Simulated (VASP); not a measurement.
# Cs2AgBiBr6: gap on the k-mesh against volume scale, fitted and tested on a withheld row

System: Cs2AgBiBr6, 1 Bi, 2 Cs, 1 Ag and 6 Br in the cell, space group C2. From the study “Cs2AgBiBr6: structure and properties in VASP”.

Method: PBE with D3; plane waves and PAW (Bi_d, Cs_sv, Ag, Br) (VASP 6.6.1). Settings shared by all rows: PAW release PBE 64, 4×4×4 k-mesh, ENCUT 400 eV, ISMEAR 0, SIGMA 0.05 eV. Spin-orbit coupling is left out, and with elements this heavy it would split and shift bands near the edges, and it can change the kind of a small gap. No search among competing phases was made, and a listed structure need not be the one stable at ambient conditions. All values are for a static lattice at zero temperature.

Results; the value marked ? is withheld:

```tsv
volume scale	gap on the k-mesh (eV)
0.94	1.2072
0.96	1.2352
0.98	?
1	1.2834
1.02	1.3041
1.04	1.3227
1.06	1.3393
```

Choose a law, fit it, and give the withheld gap on the k-mesh (volume scale = 0.98).

**Law.** While the same band edges bound the gap, it moves smoothly with the deformation; a parabola in u = ln(V/1) holds the slope and its change. In symbols, E_g = c0 + c1 u + c2 u², with gap on the k-mesh in eV.

**Fit.** Least squares on 6 rows gives c0 = 1.28342, c1 = 1.09073 and c2 = -2.26695.

```tsv
volume scale	u	computed	fit	computed − fit
0.94	-0.061875	1.2072	1.20725	-0.00005
0.96	-0.040822	1.2352	1.23512	0.00008
1	0	1.2834	1.28342	-0.00002
1.02	0.019803	1.3041	1.30413	-0.00003
1.04	0.039221	1.3227	1.32271	-0.00001
1.06	0.058269	1.3393	1.33928	0.00002
```

The slope at u = 0 is 1.09 eV per unit of ln V, the volume deformation potential of the gap.

**Prediction.** At volume scale = 0.98, u = -0.020203, so the law predicts 1.26046 eV. The computed value is 1.2605 eV, within one unit of its last digit of the prediction. The row lies between fitted rows, so this is an interpolation. The miss is of the size of the rounding of the printed values.

Measured cost of this study's runs, whether or not they are used above (VASP, SCF, PBE with dispersion, Cs2AgBiBr6, 10 atoms, k-mesh 4×4×4, cutoff 400 eV): 7 runs, 1.7 to 3.4 min each, on 4 MPI ranks of AMD EPYC 7R43 (Zen 3), shared host.

[Lines on the potential files, build, host, timing and source positions are cut from VASP's logs without a mark.]

[Logs are printed without paths, hosts, clocks, repeated set-up lines and the standing remarks that a program may print on its own settings, such as how far it seeks lower states.]

[Hosts, paths, dates, database ids (printed as entryN), source tags and the programs' standing remarks are cut or masked in the printed files.]

[A measured line is paired with the nearest computed mode of its activity, which favours agreement.]

[In band tables of VASP the shares of atoms and orbitals are scaled to a sum of 1 inside the atoms' spheres.]
